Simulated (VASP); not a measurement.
# ZrSeS (P3m1) in VASP: further runs

Runs on ZrSeS. Level: PBE. Tasks: G0W0 quasiparticle levels.

Everything below comes from runs of VASP 6.6.1. Logs are shortened: lines on timing, memory, paths and dates and some standing lists are left out, and cuts for length are marked.

## 1. The crystal as given

The structure is trigonal, space group P3m1 (No. 156). The conventional cell has a = 3.750 Å, b = 3.750 Å, c = 6.235 Å, α = 90.00°, β = 90.00°, γ = 120.00°. Zr (site symmetry 3m) has 3 S at 2.57 Å and 3 Se at 2.70 Å as nearest neighbours. Se (site symmetry 3m) is surrounded by 3 Zr at 2.70 Å. S (site symmetry 3m) has 3 Zr at 2.57 Å as nearest neighbours.

The cell comes from a database or a generator and needn't be the stable form of this composition.

## 2. G0W0 quasiparticle levels, PBE

File POSCAR:

```
ZrSeS
1.0
    3.7500238339      0.0000000000      0.0000000000
   -1.8750119169      3.2476159049      0.0000000000
    0.0000000000      0.0000000000      6.2348208942
Zr Se S
1 1 1
Direct
    0.0000000000      0.0000000000      0.0125095500
    0.6666666667      0.3333333333      0.7533784300
    0.3333333333      0.6666666667      0.2341120300
```

File INCAR.step1:

```
SYSTEM = ZrSeS
ALGO     = Fast           ! electronic algorithm
EDIFF    = 1E-8           ! SCF threshold, eV
ENCUT    = 450            ! plane-wave cutoff, eV
GGA      = PE             ! functional
ISMEAR   = 0              ! smearing method
LASPH    = .TRUE.         ! aspherical terms in the spheres
LCHARG   = .FALSE.        ! write CHGCAR
LREAL    = .FALSE.        ! projectors in reciprocal space
LWAVE    = .TRUE.         ! write WAVECAR
NELM     = 100            ! most SCF steps
PREC     = Accurate       ! precision mode
SIGMA    = 0.01           ! smearing width, eV
```

File INCAR.step2:

```
SYSTEM = ZrSeS
ALGO     = Exact          ! electronic algorithm
EDIFF    = 1E-8           ! SCF threshold, eV
ENCUT    = 450            ! plane-wave cutoff, eV
GGA      = PE             ! functional
ISMEAR   = 0              ! smearing method
ISTART   = 1            
LASPH    = .TRUE.         ! aspherical terms in the spheres
LCHARG   = .FALSE.        ! write CHGCAR
LOPTICS  = .TRUE.         ! frequency-dependent dielectric function
LREAL    = .FALSE.        ! projectors in reciprocal space
LWAVE    = .TRUE.         ! write WAVECAR
NBANDS   = 197            ! bands
NELM     = 1              ! most SCF steps
PREC     = Accurate       ! precision mode
SIGMA    = 0.01           ! smearing width, eV
```

File INCAR.step3:

```
SYSTEM = ZrSeS
ALGO     = EVGW0          ! electronic algorithm
EDIFF    = 1E-8           ! SCF threshold, eV
ENCUT    = 450            ! plane-wave cutoff, eV
ENCUTGW  = 150            ! cutoff of the response function
GGA      = PE             ! functional
ISMEAR   = 0              ! smearing method
ISTART   = 1            
LASPH    = .TRUE.         ! aspherical terms in the spheres
LCHARG   = .FALSE.        ! write CHGCAR
LREAL    = .FALSE.        ! projectors in reciprocal space
LWAVE    = .TRUE.         ! write WAVECAR
NBANDS   = 197            ! bands
NBANDSGW = 20           
NELMGW   = 1            
NOMEGA   = 48             ! frequency points
PREC     = Accurate       ! precision mode
PRECFOCK = Fast         
SIGMA    = 0.01           ! smearing width, eV
```

File INCAR.step4:

```
SYSTEM = ZrSeS
ALGO     = BSE            ! electronic algorithm
ANTIRES  = 0            
EDIFF    = 1E-8           ! SCF threshold, eV
ENCUT    = 450            ! plane-wave cutoff, eV
ENCUTGW  = 150            ! cutoff of the response function
GGA      = PE             ! functional
ISMEAR   = 0              ! smearing method
ISTART   = 1            
LASPH    = .TRUE.         ! aspherical terms in the spheres
LCHARG   = .FALSE.        ! write CHGCAR
LREAL    = .FALSE.        ! projectors in reciprocal space
LWAVE    = .FALSE.        ! write WAVECAR
NBANDS   = 197            ! bands
NBANDSO  = 4            
NBANDSV  = 4            
NBSEEIG  = 10           
OMEGAMAX = 20           
PREC     = Accurate       ! precision mode
PRECFOCK = Fast         
SIGMA    = 0.01           ! smearing width, eV
```

File KPOINTS:

```
k-points
0
G
  4 4 2
  0 0 0
```

Potentials or basis: VASP PAW PBE potentials, release 64 (Zr_sv_GW, Se_GW, S_GW).

Launch:

```console
> cat potpaw_PBE.64/Zr_sv_GW/POTCAR potpaw_PBE.64/Se_GW/POTCAR potpaw_PBE.64/S_GW/POTCAR > POTCAR
> cp INCAR.step1 INCAR
> mpirun -np 1 vasp_std > vasp.out
> cp INCAR.step2 INCAR
> mpirun -np 1 vasp_std > vasp.out
> cp INCAR.step3 INCAR
> mpirun -np 1 vasp_std > vasp.out
> cp INCAR.step4 INCAR
> mpirun -np 1 vasp_std > vasp.out
```

OUTCAR:

```text
SYSTEM = ZrSeS
   EDIFF = 1E-8
   ENCUT = 450
   ENCUTGW = 150
   GGA = PE
   ISMEAR = 0
   ISTART = 1
   LASPH = .TRUE.
   LREAL = .FALSE.
   PREC = Accurate
   PRECFOCK = Fast

 ion  position               nearest neighbor table
   1  0.000  0.000  0.013-   2 2.70   2 2.70   2 2.70
   2  0.667  0.333  0.753-   1 2.70   1 2.70   1 2.70
   3  0.333  0.667  0.234-

  LATTYP: Found a hexagonal cell.
 ALAT       =     3.7500238339
 C/A-ratio  =     1.6626083381

  Lattice vectors:

 A1 = (   3.7500238339,   0.0000000000,   0.0000000000)
 A2 = (  -1.8750119169,   3.2476159049,   0.0000000000)
 A3 = (   0.0000000000,   0.0000000000,   6.2348208942)

Analysis of symmetry for initial positions (statically):
=====================================================================
 Subroutine PRICEL returns:
 Original cell was already a primitive cell.

 Routine SETGRP: Setting up the symmetry group for a
 hexagonal supercell.

 Subroutine GETGRP returns: Found  6 space group operations
 (whereof  6 operations were pure point group operations)
 out of a pool of 24 trial point group operations.

The static configuration has the point symmetry C_3v.

Analysis of symmetry for dynamics (positions and initial velocities):
=====================================================================
 Subroutine PRICEL returns:
 Original cell was already a primitive cell.

 Routine SETGRP: Setting up the symmetry group for a
 hexagonal supercell.

 Subroutine GETGRP returns: Found  6 space group operations
 (whereof  6 operations were pure point group operations)
 out of a pool of 24 trial point group operations.

The dynamic configuration has the point symmetry C_3v.

 Subroutine INISYM returns: Found  6 space group operations
 (whereof  6 operations are pure point group operations),
 and found     1 'primitive' translations

----------------------------------------------------------------------------------------

                                     Primitive cell

  volume of cell :      75.9316

  direct lattice vectors                    reciprocal lattice vectors
     3.750023834  0.000000000  0.000000000     0.266664972  0.153959093  0.000000000
    -1.875011917  3.247615905  0.000000000     0.000000000  0.307918187  0.000000000
     0.000000000  0.000000000  6.234820894     0.000000000  0.000000000  0.160389531

  length of vectors
     3.750023834  3.750023834  6.234820894     0.307918187  0.307918187  0.160389531

  position of ions in fractional coordinates (direct lattice)
     0.000000000  0.000000000  0.012509550
     0.666666667  0.333333333  0.753378430
     0.333333333  0.666666667  0.234112030

  ion indices of the primitive-cell ions
   primitive index   ion index
                 1           1
                 2           2
                 3           3

----------------------------------------------------------------------------------------

 KPOINTS: k-points

Automatic generation of k-mesh.
 Grid dimensions read from file:
 generate k-points for:    4    4    2

 Generating k-lattice:

  Cartesian coordinates                     Fractional coordinates (reciprocal lattice)
     0.066666243  0.038489773  0.000000000     0.250000000  0.000000000  0.000000000
     0.000000000  0.076979547  0.000000000     0.000000000  0.250000000  0.000000000
     0.000000000  0.000000000  0.080194766     0.000000000  0.000000000  0.500000000

  Length of vectors
     0.076979547  0.076979547  0.080194766

  Shift w.r.t. Gamma in fractional coordinates (k-lattice)
     0.000000000  0.000000000  0.000000000

 Subroutine IBZKPT returns following result:
 ===========================================

 Found      8 irreducible k-points:

 Following reciprocal coordinates:
            Coordinates               Weight
  0.000000  0.000000  0.000000      1.000000
  0.250000 -0.000000  0.000000      6.000000
  0.500000 -0.000000  0.000000      3.000000
  0.250000  0.250000  0.000000      6.000000
  0.000000  0.000000  0.500000      1.000000
  0.250000 -0.000000  0.500000      6.000000
  0.500000 -0.000000  0.500000      3.000000
  0.250000  0.250000  0.500000      6.000000
   k-points           NKPTS =      8   k-points in BZ     NKDIM =     32   number of bands    NBANDS=    197
   number of dos      NEDOS =    301   number of ions     NIONS =      3
   total plane-waves  NPLWV =  37632
   dimension x,y,z NGX =    28 NGY =   28 NGZ =   48
   dimension x,y,z NGXF=    56 NGYF=   56 NGZF=   96
   ions per type =               1   1   1
   NGX,Y,Z   is equivalent  to a cutoff of  12.41, 12.41, 12.80 a.u.
   NGXF,Y,Z  is equivalent  to a cutoff of  24.83, 24.83, 25.60 a.u.
 SYSTEM =  ZrSeS
   PREC   = accura    normal or accurate (medium, high low for compatibility)
   ISTART =      1    job   : 0-new  1-cont  2-samecut
   ICHARG =      0    charge: 1-file 2-atom 10-const
   ISPIN  =      1    spin polarized calculation?
   LNONCOLLINEAR =      F non collinear calculations
   LSORBIT =      F    spin-orbit coupling
   LASPH  =      T    aspherical Exc in radial PAW
   ENCUT  =  450.0 eV  33.07 Ry    5.75 a.u.   6.49  6.49 10.78*2*pi/ulx,y,z
   NELM   =     60;   NELMIN=  2; NELMDL=  0     # of ELM steps
   EDIFF  = 0.1E-07   stopping-criterion for ELM
   LREAL  =      F    real-space projection
   EDIFFG = 0.1E-06   stopping-criterion for IOM
   NSW    =      0    number of steps for IOM
   IBRION =     -1    ionic relax: 0-MD 1-quasi-New 2-CG
   NFREE  =      0    steps in history (QN), initial steepest desc. (CG)
   ISIF   =      0    stress and relaxation
   ISYM   =      3    0-nonsym 1-usesym 2-fastsym
   POTIM  = 0.5000    time-step for ionic-motion
   TEBEG  =    0.0;   TEEND  =   0.0 temperature during run
   PSTRESS=    0.0 pullay stress
   NELECT =      24.0000    total number of electrons
   NUPDOWN=      -1.0000    fix difference up-down
   EMIN   =  10.00;   EMAX   =-10.00  energy-range for DOS
   EFERMI =   0.00;   METHOD = LEGACY
   ISMEAR =     0;   SIGMA  =   0.01  broadening in eV -4-tet -1-fermi 0-gaus
   EFERMI_NEDOS =   21; number of points for ismear=-14 and -15
   IALGO  =     38    algorithm
   IMIX   =      4    mixing-type and parameters
     AMIX     =   0.40;   BMIX     =  1.00
     AMIX_MAG =   1.60;   BMIX_MAG =  1.00
  volume/ion in A,a.u.               =      25.31       170.80
  Fermi-wavevector in a.u.,A,eV,Ry     =   1.115161  2.107349 16.919997  1.243585
  Thomas-Fermi vector in A             =   2.251763
   LORBIT       =      0    0 simple, 1 ext, 2 COOP (PROOUT), +10 PAW based schemes
   GGA     = PE    functional components
   LHFCALC =     T    Hartree Fock is set to
   PRECFOCK=fast      Normal, Fast or Accurate (Low or Medium for compatibility)
   ENCUT4O =  -1.0   cutoff for four orbital integrals eV
   NKREDX  =     1    reduce k-point grid by
   NKREDY  =     1    reduce k-point grid by
   NKREDZ  =     1    reduce k-point grid by
   AEXX    =    1.0000 exact exchange contribution
   HFSCREEN=    0.0000 screening length (either q_TF or 0.3 A-1)
   HFSCREENC=   0.0000 screening length for correlation (either q_TF or 0.3 A-1)
   ENCUTFOCK=  -1.0 apply spherical cutoff to Coloumb kernel
   IVDW    =     0    specifies the selected vdW correction
   LEPSILON=     F    determine dielectric tensor
   LRPA    =     F    only Hartree local field effects (RPA)
   LRPAFORCE           =     F    calculate RPA forces
   ENCUTGW             = 150.0    cutoff for response function in eV
   ENCUTGWSOFT         = 120.0    soft cutoff for Coulomb kernel in GW response function in eV
   ENCUTLF             =  -1.0    cutoff for local field effects
   NELMGW              =     1    number of iterations in solving QP/BSE equation
   NELMHF              =     1    number of iterations in the inner HF iteration
   NKREDLFX            =     1    NKREDLFY  =   1   NKREDLFZ  =   1
 non-spin polarized calculation
 Gauss-broadening in eV      SIGMA  =   0.01
  energy-cutoff  :      450.00
  volume of cell :       75.93
 maximum number of plane-waves:      1677
 NGX is ok and might be reduce to    28
  NGX = 14; NGY = 14; NGZ = 24
   NGX = 13   NGY = 13   NGZ = 21
 maximum number of plane-waves:       324

 BSE (scaLAPACK) attempting allocation of   0.004 Gbyte  rank=    512

=======================================================================
```

Wall time 5.9 min (1 thread of AMD EPYC 9R45 (Zen 5), shared host); peak memory 0.76 GiB.

Results:

| Property | Result |
| --- | --- |
| Band gap on the k mesh, mean-field level | 0.64 eV, indirect (least direct gap 1.22 eV) |
| Quasiparticle gap | 1.65 eV |
| Least direct quasiparticle gap | 2.39 eV |

Dielectric function (mean over the directions given):
```tsv
energy (eV)	real part	imaginary part
0.32	12.79	0.12
1.28	16.95	1.03
2.32	17.26	24.62
3.36	-4.26	2.43
4.40	1.13	3.65
5.45	2.40	3.55
6.49	-4.07	4.47
7.53	-1.91	1.68
8.57	1.39	5.62
9.61	-1.38	0.31
10.57	-0.98	0.09
11.61	-0.41	0.04
12.65	-0.10	0.02
13.69	0.11	0.02
14.73	0.25	0.01
15.78	0.37	0.01
16.82	0.45	0.01
17.86	0.52	0.01
18.90	0.58	0.00
19.94	0.63	0.00
```

Lowest excitation energies (eV) and strengths:
```
energy  strength
 2.023         0
 2.053      40.6
 2.053      40.7
 2.058    0.0083
 2.328    0.0001
 2.328      1.33
 2.328      1.33
 2.329     0.601
 2.329     0.602
 2.329    0.0183
```

Caveat: the k mesh is coarse (spacing up to 0.50 Å⁻¹), so the values aren't converged; bands, screening cutoff and mesh are small and nothing is extrapolated, so the quasiparticle values aren't converged; spectra need much finer meshes, so this one isn't converged. A k mesh can miss the band edges.

[end of part 1 of 2]
